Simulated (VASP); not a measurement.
# GaP: dielectric tensor by level, part 3 of 4

How does screening in GaP follow the gap? The cell is of the zinc-blende type, one of the forms listed for this formula. The start is a cell from a database of measured crystal structures.

VASP 6.6.1, plane waves and PAW; the level of theory is named at each step.

So far, gap on the k-mesh (eV): step 2 (ground state) 1.46; step 3 (DFPT at LDA) 1.45. Also mean electronic dielectric tensor with local fields: step 3 10.8.

## (4) DFPT, random-phase approximation at LDA

Level of this step: LDA; plane waves and PAW (Ga_d, P) (VASP).

LRPA = .TRUE. drops exchange and correlation from the local fields.

Input file INCAR:

```
SYSTEM = GaP
PREC = Accurate
ENCUT = 400
EDIFF = 1E-08
NELM = 100
ISMEAR = 0
SIGMA = 0.01
LREAL = .FALSE.
ALGO = Normal
GGA = CA
NBANDS = 15
LWAVE = .FALSE.
LCHARG = .FALSE.
KPAR = 4
LEPSILON = .TRUE.
LRPA = .TRUE.
```

Input file POSCAR:

```
GaP
1.0
    0.0000000000      2.7252500000      2.7252500000
    2.7252500000      0.0000000000      2.7252500000
    2.7252500000      2.7252500000      0.0000000000
Ga P
1 1
Direct
    0.0000000000      0.0000000000      0.0000000000
    0.7500000000      0.7500000000      0.7500000000
```

Input file KPOINTS:

```
Automatic mesh
0
Gamma
18 18 18
0 0 0
```

Potentials, in the order of the species: Ga_d and P (PBE family, release 64).

Run with:

```
mpirun -np 4 vasp_std
```

What it wrote:

```text
[... set-up lines as in an earlier step ...]
 entering main loop
       N       E                     dE             d eps       ncg     rms          rms(c)
[... 13 cycles as in an earlier step ...]
   1 F= -.10491699E+02 E0= -.10491699E+02  d E =-.193266E-56
 Linear response reoptimize wavefunctions to high precision
[... 2 cycles as in an earlier step ...]
 Linear response G [H, r] |phi>, progress :
  Direction:   1
       N       E                     dE             d eps       ncg     rms
[... 17 cycles as in an earlier step ...]
 Linear response G [H, r] |phi>, progress :
  Direction:   2
       N       E                     dE             d eps       ncg     rms
[... 18 cycles as in an earlier step ...]
 Linear response G [H, r] |phi>, progress :
  Direction:   3
       N       E                     dE             d eps       ncg     rms
[... 19 cycles as in an earlier step ...]
 Linear response to external field (no local field effect), progress :
  Direction:   1
       N       E                     dE             d eps       ncg     rms          rms(c)
RMM:   1     0.814166488772E+06    0.81417E+06    0.64991E+00  6382   0.913E+00
RMM:   2     0.814165213427E+06   -0.12753E+01   -0.78902E-02 11720   0.186E+00
RMM:   3     0.814165210047E+06   -0.33794E-02   -0.24453E-02 12637   0.576E-01
RMM:   4     0.814165209757E+06   -0.29014E-03   -0.70297E-04 12624   0.140E-01
RMM:   5     0.814165209750E+06   -0.70751E-05   -0.52523E-05 12528   0.429E-02
RMM:   6     0.814165209749E+06   -0.10926E-05   -0.78358E-06 12596   0.143E-02
RMM:   7     0.814165209749E+06   -0.37556E-06   -0.16425E-06 12606   0.499E-03
RMM:   8     0.814165209749E+06    0.70082E-07    0.35408E-08 12390   0.183E-03
RMM:   9     0.814165209749E+06   -0.34808E-07   -0.11606E-07 11488   0.667E-04
RMM:  10     0.814165209749E+06    0.11874E-07    0.28141E-08 10408   0.265E-04
RMM:  11     0.814165209749E+06   -0.37253E-08   -0.23737E-09  7373   0.106E-04
 change of polarisation eV/A/(eV/A) component  1 :     2.810     1.673     0.283
 dielectric tensor                  component  1 :    13.562     7.478     1.266
 Linear response to external field (no local field effect), progress :
  Direction:   2
       N       E                     dE             d eps       ncg     rms          rms(c)
RMM:   1     0.814166471225E+06    0.81417E+06    0.69138E+00  6427   0.917E+00
RMM:   2     0.814165075068E+06   -0.13962E+01   -0.78694E-02 11692   0.188E+00
RMM:   3     0.814165071187E+06   -0.38813E-02   -0.25466E-02 12667   0.568E-01
RMM:   4     0.814165070910E+06   -0.27638E-03   -0.73427E-04 12488   0.135E-01
RMM:   5     0.814165070902E+06   -0.85908E-05   -0.59468E-05 12534   0.414E-02
RMM:   6     0.814165070901E+06   -0.75391E-06   -0.77476E-06 12578   0.137E-02
RMM:   7     0.814165070901E+06   -0.38208E-06   -0.18989E-06 12597   0.470E-03
RMM:   8     0.814165070901E+06    0.79395E-07   -0.69358E-09 12451   0.171E-03
RMM:   9     0.814165070901E+06   -0.34575E-07   -0.15068E-07 11484   0.612E-04
RMM:  10     0.814165070901E+06    0.13388E-07    0.11877E-08 10391   0.237E-04
RMM:  11     0.814165070901E+06   -0.31432E-08   -0.15478E-08  7365   0.936E-05
 change of polarisation eV/A/(eV/A) component  2 :     1.673     3.088    -0.517
 dielectric tensor                  component  2 :     7.476    14.804    -2.312
 Linear response to external field (no local field effect), progress :
  Direction:   3
       N       E                     dE             d eps       ncg     rms          rms(c)
RMM:   1     0.814166505357E+06    0.81417E+06    0.22118E+00  6384   0.643E+00
RMM:   2     0.814166031047E+06   -0.47431E+00   -0.59095E-02 11790   0.153E+00
RMM:   3     0.814166028407E+06   -0.26404E-02   -0.12958E-02 12410   0.469E-01
RMM:   4     0.814166028257E+06   -0.14959E-03   -0.49173E-04 12535   0.123E-01
RMM:   5     0.814166028254E+06   -0.32503E-05   -0.23997E-05 12362   0.352E-02
RMM:   6     0.814166028252E+06   -0.14317E-05   -0.60585E-06 12577   0.119E-02
RMM:   7     0.814166028252E+06    0.86380E-07   -0.64817E-08 12396   0.409E-03
RMM:   8     0.814166028252E+06   -0.59255E-07   -0.19941E-07 12142   0.151E-03
RMM:   9     0.814166028252E+06    0.14203E-07    0.19938E-08 10925   0.565E-04
RMM:  10     0.814166028252E+06   -0.47730E-08   -0.18177E-08  9413   0.236E-04
 change of polarisation eV/A/(eV/A) component  3 :     0.285    -0.517     1.173
 dielectric tensor                  component  3 :     1.273    -2.312     6.245
 Linear response to external field, progress :
  Direction:   1
       N       E                     dE             d eps       ncg     rms          rms(c)
 local field effects only on Hartree level (RPA) included
RMM:   1     0.814166488285E+06    0.81417E+06    0.52066E+00 28360   0.824E+00
RMM:   2     0.814165439812E+06   -0.10485E+01   -0.72663E-02 52088   0.176E+00    0.146E+00
RMM:   3     0.814165544211E+06    0.10440E+00   -0.60337E-02 51314   0.147E+00    0.714E-01
RMM:   4     0.814165569916E+06    0.25706E-01   -0.41144E-02 52345   0.120E+00    0.131E-01
RMM:   5     0.814165570427E+06    0.51037E-03   -0.36643E-03 54648   0.354E-01    0.318E-02
RMM:   6     0.814165570465E+06    0.38101E-04   -0.25410E-04 53409   0.112E-01    0.253E-02
RMM:   7     0.814165570479E+06    0.14660E-04    0.20745E-05 52102   0.484E-02    0.262E-03
RMM:   8     0.814165570474E+06   -0.53066E-05    0.20837E-06 53643   0.166E-02    0.271E-03
RMM:   9     0.814165570474E+06   -0.65658E-06   -0.10227E-06 55634   0.620E-03    0.100E-03
RMM:  10     0.814165570474E+06    0.14901E-07   -0.21114E-07 55144   0.218E-03    0.214E-04
RMM:  11     0.814165570474E+06    0.60303E-07    0.48662E-07 55944   0.808E-04    0.628E-05
RMM:  12     0.814165570474E+06   -0.36438E-07    0.14269E-07 51507   0.320E-04    0.226E-05
RMM:  13     0.814165570474E+06    0.18626E-08    0.15426E-07 33781   0.141E-04    0.511E-06
 change of polarisation eV/A/(eV/A) component  1 :     2.089     0.512     0.304
 dielectric tensor                  component  1 :    10.337     2.289     1.357
 Linear response to external field, progress :
  Direction:   2
       N       E                     dE             d eps       ncg     rms          rms(c)
 local field effects only on Hartree level (RPA) included
RMM:   1     0.814166488263E+06    0.81417E+06    0.52064E+00 28360   0.824E+00
RMM:   2     0.814165439827E+06   -0.10484E+01   -0.72508E-02 52075   0.176E+00    0.146E+00
RMM:   3     0.814165544213E+06    0.10439E+00   -0.60359E-02 51319   0.147E+00    0.714E-01
RMM:   4     0.814165569900E+06    0.25687E-01   -0.41309E-02 52336   0.120E+00    0.131E-01
RMM:   5     0.814165570444E+06    0.54459E-03   -0.34872E-03 54652   0.354E-01    0.317E-02
RMM:   6     0.814165570461E+06    0.17140E-04   -0.28535E-04 53392   0.112E-01    0.252E-02
RMM:   7     0.814165570475E+06    0.13119E-04   -0.26169E-05 52105   0.484E-02    0.262E-03
RMM:   8     0.814165570474E+06   -0.82434E-06    0.27868E-07 53647   0.166E-02    0.271E-03
RMM:   9     0.814165570473E+06   -0.37532E-06    0.26321E-08 55609   0.621E-03    0.997E-04
RMM:  10     0.814165570473E+06   -0.62981E-07    0.41545E-08 55136   0.218E-03    0.213E-04
RMM:  11     0.814165570473E+06    0.39814E-07    0.51994E-07 55935   0.808E-04    0.629E-05
RMM:  12     0.814165570473E+06   -0.37369E-07    0.16356E-07 51490   0.320E-04    0.224E-05
RMM:  13     0.814165570473E+06   -0.88476E-08    0.85685E-08 33762   0.141E-04    0.510E-06
 change of polarisation eV/A/(eV/A) component  2 :     0.364     2.089     0.353
 dielectric tensor                  component  2 :     1.629    10.337     1.576
 Linear response to external field, progress :
  Direction:   3
       N       E                     dE             d eps       ncg     rms          rms(c)
 local field effects only on Hartree level (RPA) included
RMM:   1     0.814166488289E+06    0.81417E+06    0.52066E+00 28360   0.824E+00
RMM:   2     0.814165439812E+06   -0.10485E+01   -0.72646E-02 52082   0.176E+00    0.146E+00
RMM:   3     0.814165544211E+06    0.10440E+00   -0.60332E-02 51320   0.147E+00    0.714E-01
RMM:   4     0.814165569897E+06    0.25686E-01   -0.41335E-02 52334   0.120E+00    0.131E-01
RMM:   5     0.814165570445E+06    0.54774E-03   -0.34820E-03 54660   0.354E-01    0.318E-02
RMM:   6     0.814165570461E+06    0.16744E-04   -0.28641E-04 53395   0.112E-01    0.253E-02
RMM:   7     0.814165570475E+06    0.13788E-04   -0.21316E-05 52096   0.484E-02    0.262E-03
RMM:   8     0.814165570474E+06   -0.12285E-05    0.10390E-06 53642   0.166E-02    0.271E-03
RMM:   9     0.814165570474E+06   -0.47975E-06   -0.25837E-07 55624   0.620E-03    0.100E-03
RMM:  10     0.814165570473E+06   -0.35740E-07    0.17903E-08 55137   0.218E-03    0.214E-04
RMM:  11     0.814165570474E+06    0.44703E-07    0.57988E-07 55932   0.807E-04    0.628E-05
RMM:  12     0.814165570473E+06   -0.42841E-07    0.16412E-07 51496   0.320E-04    0.225E-05
RMM:  13     0.814165570473E+06   -0.66357E-08    0.11244E-07 33766   0.141E-04    0.512E-06
 change of polarisation eV/A/(eV/A) component  3 :     0.319     0.497     2.089
 dielectric tensor                  component  3 :     1.425     2.220    10.337
```

Run time: 6.9 min. Hardware: 4 MPI ranks of Intel Xeon Platinum 8488C (Sapphire Rapids), shared host; peak memory 3.2 GiB.

From OUTCAR (step 4):

```text
The static configuration has the point symmetry T_d .

 Found    195 irreducible k-points:

   NELECT =      18.0000    total number of electrons

 PIEZOELECTRIC TENSOR FIELD DIRECTION 3  (C/m^2)
 -----------------------------------------------------------------------------
     0.00001  0.75738  0.00000
     0.75738  0.00001  0.00000
     0.00000  0.00000 -0.00077

 MACROSCOPIC STATIC DIELECTRIC TENSOR (including local field effects in RPA (Hartree))
 ------------------------------------------------------
          10.337273     0.000000     0.000000
           0.000000    10.337273     0.000000
          -0.000000    -0.000000    10.337273
 ------------------------------------------------------

[... 11 parts as in an earlier step ...]
```

Electronic dielectric tensor with local fields:

```
10.34  0.00  0.00
 0.00 10.34  0.00
 0.00  0.00 10.34
```

The electronic dielectric tensor with local fields is isotropic, 10.34.

## (5) Finite field at r2SCAN

This step: r2SCAN; plane waves and PAW (Ga_d, P) (VASP 6.6.1).

Perturbation theory isn't at hand for every functional, but a small finite field (LCALCEPS) is; this run is at r2SCAN.

INCAR: that of step 4 with these lines changed.

```diff
@@ -9,3 +9,4 @@
 ALGO = Normal
-GGA = CA
+METAGGA = R2SCAN
+LASPH = .TRUE.
 NBANDS = 15
@@ -14,3 +15,3 @@
 KPAR = 4
-LEPSILON = .TRUE.
-LRPA = .TRUE.
+LCALCEPS = .TRUE.
+EFIELD_PEAD = 0.005 0.005 0.005
```

POSCAR is that of step 4.

KPOINTS is that of step 4.

Run with:

```
mpirun -np 4 vasp_std
```

What it wrote:

```text
[banner, memory and clock lines left out]
running    4 mpi-ranks, on    1 nodes
[...]
[... a notice as in an earlier step ...]

 LDA part: xc-table for (None), standard interpolation
 POSCAR, INCAR and KPOINTS ok, starting setup
[...]
entering main loop
       N       E                     dE             d eps       ncg     rms          rms(c)
DAV:   1     0.606679731570E+02    0.60668E+02   -0.82981E+03  5994   0.153E+03
DAV:   2    -0.181622588843E+02   -0.78830E+02   -0.75575E+02  6697   0.289E+02
DAV:   3    -0.236563038153E+02   -0.54940E+01   -0.54778E+01  7243   0.650E+01
DAV:   4    -0.237398734362E+02   -0.83570E-01   -0.83551E-01  7209   0.879E+00
[...]
DAV:  14    -0.214627659453E+02   -0.38037E-06   -0.20382E-08  6669   0.133E-03    0.107E-03
DAV:  15    -0.214627659719E+02   -0.26587E-07   -0.19959E-08  5759   0.330E-03    0.275E-04
DAV:  16    -0.214627659818E+02   -0.99481E-08   -0.15071E-09  3779   0.510E-04
|                                                                             |
|           W    W    AA    RRRRR   N    N  II  N    N   GGGG   !!!           |
|           W    W   A  A   R    R  NN   N  II  NN   N  G    G  !!!           |
|           W    W  A    A  R    R  N N  N  II  N N  N  G       !!!           |
|           W WW W  AAAAAA  RRRRR   N  N N  II  N  N N  G  GGG   !            |
|           WW  WW  A    A  R   R   N   NN  II  N   NN  G    G                |
|           W    W  A    A  R    R  N    N  II  N    N   GGGG   !!!           |
|                                                                             |
|     One or more components of EFIELD_PEAD are too large for comfort. In     |
|     all probability, you are too near to the onset of Zener tunneling.      |
|                                                                             |
|          e |E dot A_1| =  0.00000 > 1/10, E_g/N_1 =  0.01032                |
|          e |E dot A_2| =  0.01363 > 1/10, E_g/N_2 =  0.01032                |
|          e |E dot A_3| =  0.01363 > 1/10, E_g/N_3 =  0.01032                |
|                                                                             |
|     Possible SOLUTIONS:                                                     |
|      ) Choose a smaller electric field.                                     |
|      ) Use a less dense grid of k-points.                                   |
|                                                                             |

       N       E                     dE             d eps       ncg     rms          rms(c)
SDA:   1    -0.214627635882E+02   -0.21463E+02   -0.21756E-07 23250   0.544E-07   0.000E+00
DMP:   2    -0.214627635874E+02    0.83037E-09   -0.10320E-07 23250   0.161E-07   0.254E-07
DMP:   3    -0.214627636040E+02   -0.16582E-07   -0.23304E-08 23250   0.342E-08   0.631E-08
[...]
p_tot=( -0.681E+01 -0.681E+01 -0.681E+01 )
dp_tot=(  0.898E-02 -0.151E-06 -0.157E-06 )  diag[e(oo)]=(  9.02452    ---      ---   )
DMP:   8    -0.214627774277E+02   -0.23570E-06   -0.15971E-06 23250   0.210E-06   0.365E-06
 p_tot=( -0.681E+01 -0.681E+01 -0.681E+01 )
dp_tot=(  0.915E-02 -0.159E-06 -0.167E-06 )  diag[e(oo)]=(  9.17700    ---      ---   )
DMP:   9    -0.214627775438E+02   -0.11616E-06   -0.76219E-07 23250   0.100E-06   0.173E-06
 p_tot=( -0.681E+01 -0.681E+01 -0.681E+01 )
dp_tot=(  0.926E-02 -0.190E-06 -0.195E-06 )  diag[e(oo)]=(  9.28199    ---      ---   )
DMP:  10    -0.214627775962E+02   -0.52377E-07   -0.34779E-07 23250   0.486E-07   0.739E-07
 p_tot=( -0.681E+01 -0.681E+01 -0.681E+01 )
dp_tot=(  0.933E-02 -0.220E-06 -0.220E-06 )  diag[e(oo)]=(  9.33688    ---      ---   )
DMP:  11    -0.214627776194E+02   -0.23207E-07   -0.17700E-07 23250   0.275E-07   0.323E-07
 p_tot=( -0.681E+01 -0.681E+01 -0.681E+01 )
dp_tot=(  0.934E-02 -0.235E-06 -0.232E-06 )  diag[e(oo)]=(  9.35415    ---      ---   )
DMP:  12    -0.214627776323E+02   -0.12947E-07   -0.10194E-07 23250   0.157E-07   0.188E-07
 p_tot=( -0.681E+01 -0.681E+01 -0.681E+01 )
dp_tot=(  0.934E-02 -0.237E-06 -0.232E-06 )  diag[e(oo)]=(  9.35132    ---      ---   )
DMP:  13    -0.214627776396E+02   -0.72955E-08   -0.56078E-08 23250   0.808E-08   0.114E-07
 final diagonalization full
 p_tot=( -0.681E+01 -0.681E+01 -0.681E+01 )
dp_tot=(  0.933E-02 -0.234E-06 -0.229E-06 )  diag[e(oo)]=(  9.34201    ---      ---   )
|                                                                             |
|           W    W    AA    RRRRR   N    N  II  N    N   GGGG   !!!           |
|           W    W   A  A   R    R  NN   N  II  NN   N  G    G  !!!           |
|           W    W  A    A  R    R  N N  N  II  N N  N  G       !!!           |
|           W WW W  AAAAAA  RRRRR   N  N N  II  N  N N  G  GGG   !            |
|           WW  WW  A    A  R   R   N   NN  II  N   NN  G    G                |
|           W    W  A    A  R    R  N    N  II  N    N   GGGG   !!!           |
|                                                                             |
|     One or more components of EFIELD_PEAD are too large for comfort. In     |
|     all probability, you are too near to the onset of Zener tunneling.      |
|                                                                             |
|          e |E dot A_1| =  0.01363 > 1/10, E_g/N_1 =  0.01032                |
|          e |E dot A_2| =  0.00000 > 1/10, E_g/N_2 =  0.01032                |
|          e |E dot A_3| =  0.01363 > 1/10, E_g/N_3 =  0.01032                |
|                                                                             |
|     Possible SOLUTIONS:                                                     |
|      ) Choose a smaller electric field.                                     |
|      ) Use a less dense grid of k-points.                                   |
|                                                                             |

       N       E                     dE             d eps       ncg     rms          rms(c)
SDA:   1    -0.214627633909E+02    0.14241E-04   -0.23308E-07 23250   0.583E-07   0.000E+00
DMP:   2    -0.214627636040E+02   -0.21313E-06   -0.10649E-07 23250   0.171E-07   0.248E-07
DMP:   3    -0.214627636054E+02   -0.14261E-08   -0.26222E-08 23250   0.391E-08   0.692E-08
 final diagonalization occupied
 p_tot=( -0.681E+01 -0.681E+01 -0.681E+01 )
       N       E                     dE             d eps       ncg     rms          rms(c)
```

It took 41 min on 4 MPI ranks.

The run was cut off at its time limit.

More ranks or a longer limit would be the way on.

## (6) Orbitals for finite field at HSE06

This step: LDA; plane waves and PAW (Ga_d, P) (VASP 6.6.1).

A hybrid converges faster from good orbitals, so a cheap LDA run writes WAVECAR first.

Input file INCAR:

```
SYSTEM = GaP
PREC = Accurate
ENCUT = 400
EDIFF = 1E-05
NELM = 100
ISMEAR = 0
SIGMA = 0.01
LREAL = .FALSE.
ALGO = Normal
GGA = CA
NBANDS = 15
LORBIT = 11
LWAVE = .TRUE.
LCHARG = .FALSE.
KPAR = 4
```

POSCAR is that of step 5.

Input file KPOINTS:

```
Automatic mesh
0
Gamma
6 6 6
0 0 0
```

Run with:

```
mpirun -np 4 vasp_std
```

What it wrote:

```text
[... set-up lines as in an earlier step ...]
 entering main loop
       N       E                     dE             d eps       ncg     rms          rms(c)
DAV:   1     0.710792947009E+02    0.71079E+02   -0.80755E+03   480   0.153E+03
DAV:   2    -0.542007578549E+01   -0.76499E+02   -0.73153E+02   543   0.276E+02
DAV:   3    -0.107168902695E+02   -0.52968E+01   -0.52809E+01   613   0.642E+01
DAV:   4    -0.108008418488E+02   -0.83952E-01   -0.83927E-01   603   0.865E+00
DAV:   5    -0.108025524443E+02   -0.17106E-02   -0.17105E-02   614   0.104E+00    0.352E+00
DAV:   6    -0.105230823878E+02    0.27947E+00   -0.43188E-01   734   0.129E+01    0.213E+00
DAV:   7    -0.104786736297E+02    0.44409E-01   -0.84956E-02   644   0.226E+00    0.879E-01
DAV:   8    -0.104735379566E+02    0.51357E-02   -0.12837E-02   592   0.129E+00    0.157E-01
DAV:   9    -0.104735289622E+02    0.89943E-05   -0.10931E-03   725   0.483E-01    0.417E-02
DAV:  10    -0.104735329168E+02   -0.39546E-05   -0.47116E-05   613   0.568E-02
   1 F= -.10473533E+02 E0= -.10473533E+02  d E =-.618491E-61
 writing wavefunctions
```

Wall time 8.6 s (4 MPI ranks); peak memory 0.49 GiB; 12 s of CPU time.

Parts of OUTCAR (step 6):

```text
   k-points           NKPTS =     16   k-points in BZ     NKDIM =     16   number of bands    NBANDS=     15

   NELECT =      18.0000    total number of electrons

 E-fermi :   4.5498

 k-point     1 :       0.0000    0.0000    0.0000
  band No.  band energies     occupation
    ...
      5     -10.0822      2.00000
      6      -8.0895      2.00000
      7       4.4351      2.00000
      8       4.4351      2.00000
      9       4.4351      2.00000
     10       6.0709      0.00000
     11       8.2331      0.00000
     12       8.2331      0.00000
     13       8.2331      0.00000
     14      12.9137      0.00000
    ...

  Total       -0.6245613     -0.6245613     -0.6245613      0.0000000      0.0000000      0.0000000
  in kB      -24.7193247    -24.7193247    -24.7193247      0.0000000      0.0000000      0.0000000
  external PRESSURE =     -24.7193247 kB  Pullay stress =       0.0000000 kB

 POSITION                                       TOTAL-FORCE (eV/Angst)
 -----------------------------------------------------------------------------------
      0.00000      0.00000      0.00000        -0.000000     -0.000000     -0.000000
      4.08788      4.08788      4.08788         0.000000      0.000000      0.000000
 -----------------------------------------------------------------------------------
    total drift:                               -0.000000     -0.000000     -0.000000

  FREE ENERGIE OF THE ION-ELECTRON SYSTEM (eV)
  ---------------------------------------------------
  free  energy   TOTEN  =       -10.4735329168 eV

  energy  without entropy=      -10.4735329168  energy(sigma->0) =      -10.47353292

[... 6 parts as in an earlier step ...]

[... 10 further parts left out ...]
```

Numbers from this step:

- free energy (TOTEN): -10.47 eV
- Fermi energy: 4.550 eV
- pressure: -2.472 GPa
- gap on the k-mesh: 1.493 eV
- least direct gap on the k-mesh: 1.636 eV

The run ends at a pressure of -2.47 GPa.

[end of part 3 of 4]

[Lines on the potential files, build, host, timing and source positions are cut from VASP's logs without a mark.]

[Logs are printed without paths, hosts, clocks, repeated set-up lines and the standing remarks that a program may print on its own settings, such as how far it seeks lower states.]

[Hosts, paths, dates, database ids (printed as entryN), source tags and the programs' standing remarks are cut or masked in the printed files.]
